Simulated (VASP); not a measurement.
# A VASP study of ZrSi2W (PBEsol + D3): structure first, properties next, part 3 of 6

Wanted: the relaxed cell of ZrSi2W and its properties. The cell is invented: it takes the structure of a Materials Project entry for ZrWC2 (space group 166 there), with some of its atoms replaced by other elements, volume scaled by an estimate. It may not be a known or stable phase.

VASP 6.6.1, plane waves and PAW; the level of theory is named at each step.

So far. Step 3 (Relaxing cell and atoms (PBEsol + D3)): It ends with a largest force of 0.001 eV/Å and a pressure of -0.05 GPa. Step 4 (Density, ELF and potential (PBEsol + D3)): In this run the pressure is -0.04 GPa, small enough to go on; single stress components reach 0.04 GPa.

The structure was built from a prototype and need not be the compound's stable phase.

## 5. Bands along the symmetry lines (PBEsol + D3)

Level of this step: PBEsol with D3; plane waves and PAW (W, Zr_sv, Si); invented cell (VASP).

The mesh alone shows little of the dispersion and can miss band extrema, so KPOINTS_OPT adds a path through the symmetry points after the self-consistent cycle.

File INCAR:

```
SYSTEM = ZrSi2W
PREC = Accurate
ENCUT = 400
EDIFF = 1E-06
NELM = 100
ISMEAR = -1
SIGMA = 0.05
LREAL = .FALSE.
ALGO = Normal
GGA = PS
IVDW = 11
NBANDS = 27
LORBIT = 11
LWAVE = .FALSE.
LCHARG = .FALSE.
KPAR = 2
```

File POSCAR:

```
ZrSi2W
1.0
    1.8182591658      1.0497722301      5.8541889799
   -1.8182591658      1.0497722301      5.8541889799
    0.0000000000     -2.0995455714      5.8541889878
W Zr Si
1 1 2
Direct
    0.5000000000      0.5000000000      0.5000000000
    0.0000000000      0.0000000000      0.0000000000
    0.2421426577      0.2421426577      0.2421426578
    0.7578573423      0.7578573423      0.7578573422
```

File KPOINTS:

```
Automatic mesh
0
Gamma
7 7 7
0 0 0
```

File KPOINTS_OPT:

```
Line mode
16
Line-mode
Reciprocal
  0.00000000   0.00000000   0.00000000 GAMMA
  0.50000000   0.00000000   0.00000000 L

  0.50000000   0.00000000   0.00000000 L
  0.50000000   0.18810375  -0.18810375 B1

  0.81189625   0.50000000   0.18810375 B
  0.50000000   0.50000000   0.50000000 Z

  0.50000000   0.50000000   0.50000000 Z
  0.00000000   0.00000000   0.00000000 GAMMA

  0.00000000   0.00000000   0.00000000 GAMMA
  0.34405187   0.00000000  -0.34405187 X

  0.65594813   0.34405187   0.00000000 Q
  0.50000000   0.50000000   0.00000000 F

  0.50000000   0.50000000   0.00000000 F
  0.65594813   0.65594813   0.18810375 P1

  0.65594813   0.65594813   0.18810375 P1
  0.50000000   0.50000000   0.50000000 Z

  0.50000000   0.00000000   0.00000000 L
  0.81189625   0.34405187   0.34405187 P
```

The projector-augmented-wave data sets are W, Zr_sv and Si (PBE family, release 64).

On the command line:

```bash
mpirun -np 2 vasp_std
```

What it wrote:

```text
[... set-up lines as in an earlier step ...]
 entering main loop
       N       E                     dE             d eps       ncg     rms          rms(c)
DAV:   1     0.106010058058E+03    0.10601E+03   -0.10417E+04  2376   0.734E+02
DAV:   2    -0.311018098976E+02   -0.13711E+03   -0.13081E+03  2837   0.209E+02
DAV:   3    -0.373033302800E+02   -0.62015E+01   -0.60955E+01  3658   0.371E+01
DAV:   4    -0.374397222934E+02   -0.13639E+00   -0.13612E+00  3175   0.505E+00
DAV:   5    -0.374420418031E+02   -0.23195E-02   -0.23191E-02  3265   0.605E-01    0.281E+01
DAV:   6    -0.352822377498E+02    0.21598E+01   -0.57698E+00  3100   0.104E+01    0.920E+00
DAV:   7    -0.353402181169E+02   -0.57980E-01   -0.29727E+00  3292   0.637E+00    0.672E+00
DAV:   8    -0.350766727120E+02    0.26355E+00   -0.11557E+00  3161   0.357E+00    0.281E+00
DAV:   9    -0.350716598596E+02    0.50129E-02   -0.45849E-02  2688   0.113E+00    0.492E-01
DAV:  10    -0.350710861787E+02    0.57368E-03   -0.20620E-03  2963   0.204E-01    0.264E-01
DAV:  11    -0.350710891669E+02   -0.29882E-05   -0.14989E-04  2995   0.606E-02    0.283E-02
DAV:  12    -0.350710844039E+02    0.47629E-05   -0.17007E-05  2837   0.169E-02    0.101E-02
DAV:  13    -0.350710833230E+02    0.10809E-05   -0.76775E-07  1793   0.453E-03    0.341E-03
DAV:  14    -0.350710832173E+02    0.10571E-06   -0.13149E-07  1464   0.195E-03
   1 F= -.36206394E+02 E0= -.36199156E+02  d E =-.144768E-01
 Start KPOINTS_OPT (optional k-point list driver)
k-point batch [1-44\144]
       N       E                     dE             ncg
DAV:   1     0.184638547585E+04   -0.25221E+05     2376
DAV:   2    -0.417113104114E+04   -0.60175E+04     2866
DAV:   3    -0.442926688114E+04   -0.25814E+03     3663
DAV:   4    -0.443417907078E+04   -0.49122E+01     3151
DAV:   5    -0.443427101172E+04   -0.91941E-01     3267
DAV:   6    -0.443427314972E+04   -0.21380E-02     3226
DAV:   7    -0.443427320728E+04   -0.57558E-04     2869
DAV:   8    -0.443427321048E+04   -0.31999E-05     2218
DAV:   9    -0.443427321058E+04   -0.10867E-06     1823
[...]
k-point batch [133-144\144]
       N       E                     dE             ncg
DAV:   1     0.205064283496E+05   -0.90974E+04      656
DAV:   2     0.189317735525E+05   -0.15747E+04      782
DAV:   3     0.188661098712E+05   -0.65664E+02      997
DAV:   4     0.188646522057E+05   -0.14577E+01      837
DAV:   5     0.188646171069E+05   -0.35099E-01      852
DAV:   6     0.188646156866E+05   -0.14203E-02      877
DAV:   7     0.188646156509E+05   -0.35728E-04      838
DAV:   8     0.188646156507E+05   -0.19315E-06      602
```

The job ended after 4.8 min (2 MPI ranks of AMD EPYC 7R43, shared host; peak memory 0.53 GiB; 9.5 min of CPU time).

OUTCAR, selected parts (step 5):

```text
   k-points           NKPTS =     44   k-points in BZ     NKDIM =     44   number of bands    NBANDS=     27

   NELECT =      26.0000    total number of electrons

 E-fermi :   9.0088

 k-point     1 :       0.0000    0.0000    0.0000
  band No.  band energies     occupation
    ...
     10       7.5795      2.00000
     11       7.5795      2.00000
     12       7.9337      2.00000
     13       8.7923      1.97401
     14       8.7923      1.97401
     15      11.0302      0.00000
     16      11.0302      0.00000
     17      11.4566      0.00000
     18      11.4566      0.00000
     19      11.7338      0.00000
    ...

 Edisp (eV)   -1.13531

  Total      -0.02019    -0.02019    -0.02066     0.00000     0.00000     0.00000
  in kB      -0.48251    -0.48251    -0.49372     0.00000     0.00000     0.00000
  external pressure =       -0.49 kB  Pullay stress =        0.00 kB

 POSITION                                       TOTAL-FORCE (eV/Angst)
 -----------------------------------------------------------------------------------
      0.00000     -0.00000      8.78128         0.000000      0.000000     -0.000000
      0.00000      0.00000      0.00000        -0.000000      0.000000      0.000000
      0.00000     -0.00000      4.25265        -0.000000     -0.000000      0.001258
      0.00000     -0.00000     13.30992        -0.000000      0.000000     -0.001258
 -----------------------------------------------------------------------------------
    total drift:                               -0.000000     -0.000000     -0.000000

  FREE ENERGIE OF THE ION-ELECTRON SYSTEM (eV)
  ---------------------------------------------------
  free  energy   TOTEN  =       -36.2063939267 eV

  energy  without entropy=      -36.1919170809  energy(sigma->0) =      -36.19915550

[... 8 parts as in an earlier step ...]

[... 8 further parts left out ...]
```

Spin-orbit coupling is off here; it can split and shift levels that hold much weight on W and Zr by tenths of an eV or more.

Numbers from this step:

| Quantity | Value |
| --- | --- |
| SCF cycles | 14 |
| bands | 27 |
| pressure | -0.04862 GPa |

Electronic bands along the path, in eV, zero at the Fermi level; # counts the bands kept in this run:

```csv
point,#6,#7,#8,#9,#10,#11,#12,#13
Γ,-1.43,-1.43,-1.08,-0.22,-0.22,2.02,2.02,2.45
0.53 of the way,-3.07,-2.23,-1.87,-0.58,0.22,0.94,1.71,2.57
L,-3.25,-2.83,-1.88,-0.08,0.61,0.62,0.84,3.02
0.47 of the way,-3.18,-2.86,-2.47,0.26,0.72,0.91,1.51,3.07
B1,-3.10,-2.46,-2.39,-0.57,0.92,1.07,2.21,2.37
jump to B,-3.10,-2.46,-2.39,-0.57,0.92,1.07,2.21,2.37
0.47 of the way,-2.95,-2.76,-1.54,-0.83,0.29,1.13,1.44,2.51
Z,-2.56,-1.42,-1.42,-0.89,-0.89,0.84,0.84,1.67
0.47 of the way,-1.67,-1.25,-1.25,-0.86,-0.86,1.37,1.37,1.99
Γ,-1.43,-1.43,-1.08,-0.22,-0.22,2.02,2.02,2.45
0.53 of the way,-3.00,-2.78,-2.27,-0.42,0.48,1.63,1.67,2.36
X,-3.10,-2.60,-2.33,-0.56,0.93,1.18,2.20,2.40
jump to Q,-3.10,-2.60,-2.33,-0.56,0.93,1.18,2.20,2.40
0.47 of the way,-3.19,-2.74,-1.36,-0.77,0.89,0.93,2.16,2.73
F,-3.38,-2.78,-0.18,0.17,0.28,0.77,1.41,2.03
0.47 of the way,-3.37,-2.79,-0.31,0.10,0.30,0.79,1.51,1.99
P1,-3.30,-2.85,-0.62,-0.05,0.34,0.83,1.79,1.82
0.53 of the way,-2.97,-2.44,-1.67,-0.71,0.06,0.88,1.26,2.93
Z,-2.56,-1.42,-1.42,-0.89,-0.89,0.84,0.84,1.67
jump to L,-3.25,-2.83,-1.88,-0.08,0.61,0.62,0.84,3.02
0.47 of the way,-3.10,-3.03,-1.49,-0.20,0.55,0.83,1.05,2.74
P,-3.30,-2.85,-0.62,-0.05,0.34,0.83,1.79,1.82
```

Of the projections kept (W, Zr, Si), the largest for each band there, as a share of the weight inside these atoms' spheres; weight between the spheres isn't counted:

```csv
point,#6,#7,#8,#9,#10,#11,#12,#13
Γ,W 0.80,W 0.80,W 0.62,Zr 0.67,Zr 0.67,Zr 0.71,Zr 0.71,Si 0.85
L,Zr 0.54,W 0.77,Zr 0.52,W 0.74,W 1.00,Zr 0.75,W 0.98,Zr 0.98
B1,Zr 0.37,W 0.49,W 0.39,W 0.87,W 0.62,W 0.81,Zr 0.77,Zr 0.51
B,Zr 0.37,W 0.49,W 0.39,W 0.87,W 0.62,W 0.81,Zr 0.77,Zr 0.51
Z,Zr 0.61,Zr 0.73,Zr 0.73,W 0.99,W 0.99,Zr 0.97,Zr 0.97,W 0.62
Γ,W 0.80,W 0.80,W 0.62,Zr 0.67,Zr 0.67,Zr 0.71,Zr 0.71,Si 0.85
```

There is no gap at this level.

## 6. Total and projected DOS (PBEsol + D3)

Here the states are counted by energy and projected on the atoms. The mesh is finer than in the run before.

INCAR: that of step 5 with these lines changed.

```diff
@@ -5,3 +5,3 @@
 NELM = 100
-ISMEAR = -1
+ISMEAR = -5
 SIGMA = 0.05
@@ -16 +16,2 @@
 KPAR = 2
+NEDOS = 2001
```

POSCAR is that of step 5.

File KPOINTS:

```
Automatic mesh
0
Gamma
11 11 11
0 0 0
```

On the command line:

```bash
mpirun -np 2 vasp_std
```

What it wrote:

```text
[... set-up lines as in an earlier step ...]
 entering main loop
       N       E                     dE             d eps       ncg     rms          rms(c)
DAV:   1     0.102584414456E+03    0.10258E+03   -0.10362E+04  7884   0.731E+02
DAV:   2    -0.314230471903E+02   -0.13401E+03   -0.12835E+03  9466   0.209E+02
DAV:   3    -0.373176807675E+02   -0.58946E+01   -0.57905E+01 12322   0.360E+01
DAV:   4    -0.374357984775E+02   -0.11812E+00   -0.11782E+00 10505   0.457E+00
DAV:   5    -0.374376772353E+02   -0.18788E-02   -0.18778E-02 10843   0.541E-01    0.281E+01
DAV:   6    -0.352579463645E+02    0.21797E+01   -0.57180E+00 10196   0.104E+01    0.917E+00
DAV:   7    -0.353305216846E+02   -0.72575E-01   -0.30263E+00 11002   0.640E+00    0.674E+00
DAV:   8    -0.350629346880E+02    0.26759E+00   -0.11204E+00 10495   0.356E+00    0.284E+00
DAV:   9    -0.350571526092E+02    0.57821E-02   -0.46020E-02  9063   0.112E+00    0.467E-01
DAV:  10    -0.350566322500E+02    0.52036E-03   -0.13870E-03  9827   0.180E-01    0.278E-01
DAV:  11    -0.350566276251E+02    0.46249E-05   -0.15186E-04 10933   0.533E-02    0.154E-02
DAV:  12    -0.350566009137E+02    0.26711E-04   -0.10435E-05  9610   0.157E-02    0.995E-03
DAV:  13    -0.350565986644E+02    0.22494E-05   -0.10305E-06  5519   0.533E-03    0.341E-03
DAV:  14    -0.350565989314E+02   -0.26708E-06   -0.18916E-07  4926   0.249E-03
   1 F= -.36191910E+02 E0= -.36191910E+02  d E =0.000000E+00
 -----------------------------------------------------------------------------
|                                                                             |
|           W    W    AA    RRRRR   N    N  II  N    N   GGGG   !!!           |
|           W    W   A  A   R    R  NN   N  II  NN   N  G    G  !!!           |
|           W    W  A    A  R    R  N N  N  II  N N  N  G       !!!           |
|           W WW W  AAAAAA  RRRRR   N  N N  II  N  N N  G  GGG   !            |
|           WW  WW  A    A  R   R   N   NN  II  N   NN  G    G                |
|           W    W  A    A  R    R  N    N  II  N    N   GGGG   !!!           |
|                                                                             |
|     Tetrahedron method does not include variations of the Fermi             |
|     occupations, so forces and stress will be inaccurate. We suggest        |
|     using a different smearing scheme ISMEAR = 1 or 2 for metals in         |
|     relaxations.                                                            |
|                                                                             |
 -----------------------------------------------------------------------------
```

Run time: 4.2 min. Hardware: 2 MPI ranks; peak memory 0.68 GiB.

Parts of OUTCAR (step 6):

```text
   k-points           NKPTS =    146   k-points in BZ     NKDIM =    146   number of bands    NBANDS=     27

   NELECT =      26.0000    total number of electrons

 E-fermi :   9.0209

 k-point     1 :       0.0000    0.0000    0.0000
  band No.  band energies     occupation
    ...
     10       7.5797      2.00000
     11       7.5797      2.00000
     12       7.9315      2.00000
     13       8.7911      2.00000
     14       8.7911      2.00000
     15      11.0296      0.00000
     16      11.0296      0.00000
     17      11.4564      0.00000
     18      11.4564      0.00000
     19      11.7337      0.00000
    ...

 Edisp (eV)   -1.13531

  Total      -0.00167    -0.00167    -0.12931     0.00000     0.00000     0.00000
  in kB      -0.03999    -0.03999    -3.09004     0.00000     0.00000     0.00000
  external pressure =       -1.06 kB  Pullay stress =        0.00 kB

 POSITION                                       TOTAL-FORCE (eV/Angst)
 -----------------------------------------------------------------------------------
      0.00000     -0.00000      8.78128        -0.000000     -0.000000      0.000000
      0.00000      0.00000      0.00000         0.000000     -0.000000      0.000000
      0.00000     -0.00000      4.25265        -0.000000      0.000000     -0.016993
      0.00000     -0.00000     13.30992        -0.000000     -0.000000      0.016993
 -----------------------------------------------------------------------------------
    total drift:                               -0.000000     -0.000000     -0.000000

  FREE ENERGIE OF THE ION-ELECTRON SYSTEM (eV)
  ---------------------------------------------------
  free  energy   TOTEN  =       -36.1919096408 eV

  energy  without entropy=      -36.1919096408  energy(sigma->0) =      -36.19190964

[... 6 parts as in an earlier step ...]

[... 10 further parts left out ...]
```

With tetrahedra the forces and stress of a metal are not exact derivatives of the energy.

Numbers from this step:

| Quantity | Value |
| --- | --- |
| irreducible k-points | 146 |
| free energy (TOTEN) | -36.19 eV |
| Fermi energy | 9.021 eV |
| pressure | -0.1057 GPa |
| DOS at the Fermi level, one point of the energy grid | 1.953 states/eV/cell |

The density of states has structure finer than the step of the table below, so its rows give means over 0.5 eV, whole bins alone (the curve runs from -12.0 to 5.28 eV). Peaks (eV: height): total -3.15: 10.9, 0.88: 5.95, 2.39: 5.25, 3.40: 4.91; W d -3.56: 1.47, -3.15: 2.75, -2.88: 1.56, 0.68: 2.84; Zr d -3.15: 1.28, 1.92: 1.66, 2.39: 1.66, 3.40: 2.29; Si p -4.06: 0.667, -3.15: 1.62, -2.88: 0.716, 3.67: 0.643; Si s -7.86: 1.72.

States under -12.0 eV and over 5.3 eV are left out. The density of states by energy, zero at the Fermi level; means over each step; values in states/eV/cell:

```csv
energy (eV),total,W d,Zr d,Si p,Si s
-11.5,0.00395,1.5e-5,4.0e-6,8.6e-6,0.00112
-11.0,0.219,9.5e-4,2.5e-4,0.00200,0.0628
-10.5,0.441,0.00293,0.00117,0.00630,0.126
-10.0,0.497,0.00502,0.00323,0.00859,0.146
-9.5,0.567,0.0119,0.00706,0.0106,0.173
-9.0,0.848,0.0418,0.0174,0.0141,0.274
-8.5,1.58,0.158,0.0442,0.0182,0.554
-8.0,3.17,0.383,0.113,0.0164,1.23
-7.5,0.686,0.0577,0.0154,0.00400,0.273
-7.0,0.00342,7.6e-5,6.0e-6,6.0e-6,0.00140
-6.5,0.00503,6.8e-4,2.0e-4,6.9e-4,2.1e-4
-6.0,0.343,0.0510,0.0144,0.0479,0.0131
-5.5,1.04,0.176,0.0449,0.148,0.0352
-5.0,1.74,0.363,0.0769,0.254,0.0577
-4.5,1.84,0.395,0.111,0.282,0.0481
-4.0,3.30,0.786,0.217,0.501,0.0577
-3.5,3.50,1.26,0.248,0.481,0.0233
-3.0,5.14,1.61,0.627,0.785,0.0160
-2.5,3.08,0.824,0.567,0.445,0.0180
-2.0,1.99,0.460,0.425,0.292,0.00956
-1.5,1.76,0.467,0.370,0.235,0.00581
-1.0,1.18,0.417,0.217,0.110,0.00363
-0.5,2.13,0.822,0.289,0.192,0.0117
0.0,1.97,0.770,0.315,0.161,0.00815
0.5,3.28,1.55,0.662,0.134,0.0126
1.0,3.78,1.58,0.809,0.201,0.0204
1.5,1.82,0.498,0.656,0.0873,0.0206
2.0,3.37,0.859,1.32,0.142,0.0510
2.5,3.67,0.816,1.22,0.249,0.0839
3.0,2.61,0.464,0.912,0.238,0.0534
3.5,4.07,0.557,1.64,0.469,0.0395
4.0,2.32,0.295,0.684,0.281,0.0478
4.5,2.16,0.293,0.498,0.299,0.0493
5.0,1.83,0.309,0.321,0.172,0.0711
```

The finer mesh and the other smearing move the Fermi level by +0.01 eV from the 7×7×7 run, a small shift, which tests the Fermi level alone. Of the states within 0.3 eV of the Fermi level, the largest shares in the PAW spheres are W d 39 %, Zr d 16 % and Si p 8 %. The rest lies in smaller channels or between the spheres.

[end of part 3 of 6]

[Lines on the potential files, build, host, timing and source positions are cut from VASP's logs without a mark.]

[Logs are printed without paths, hosts, clocks, repeated set-up lines and the standing remarks that a program may print on its own settings, such as how far it seeks lower states.]

[Hosts, paths, dates, database ids (printed as entryN), source tags and the programs' standing remarks are cut or masked in the printed files.]

[A measured line is paired with the nearest computed mode of its activity, which favours agreement.]

[In band tables of VASP the shares of atoms and orbitals are scaled to a sum of 1 inside the atoms' spheres.]
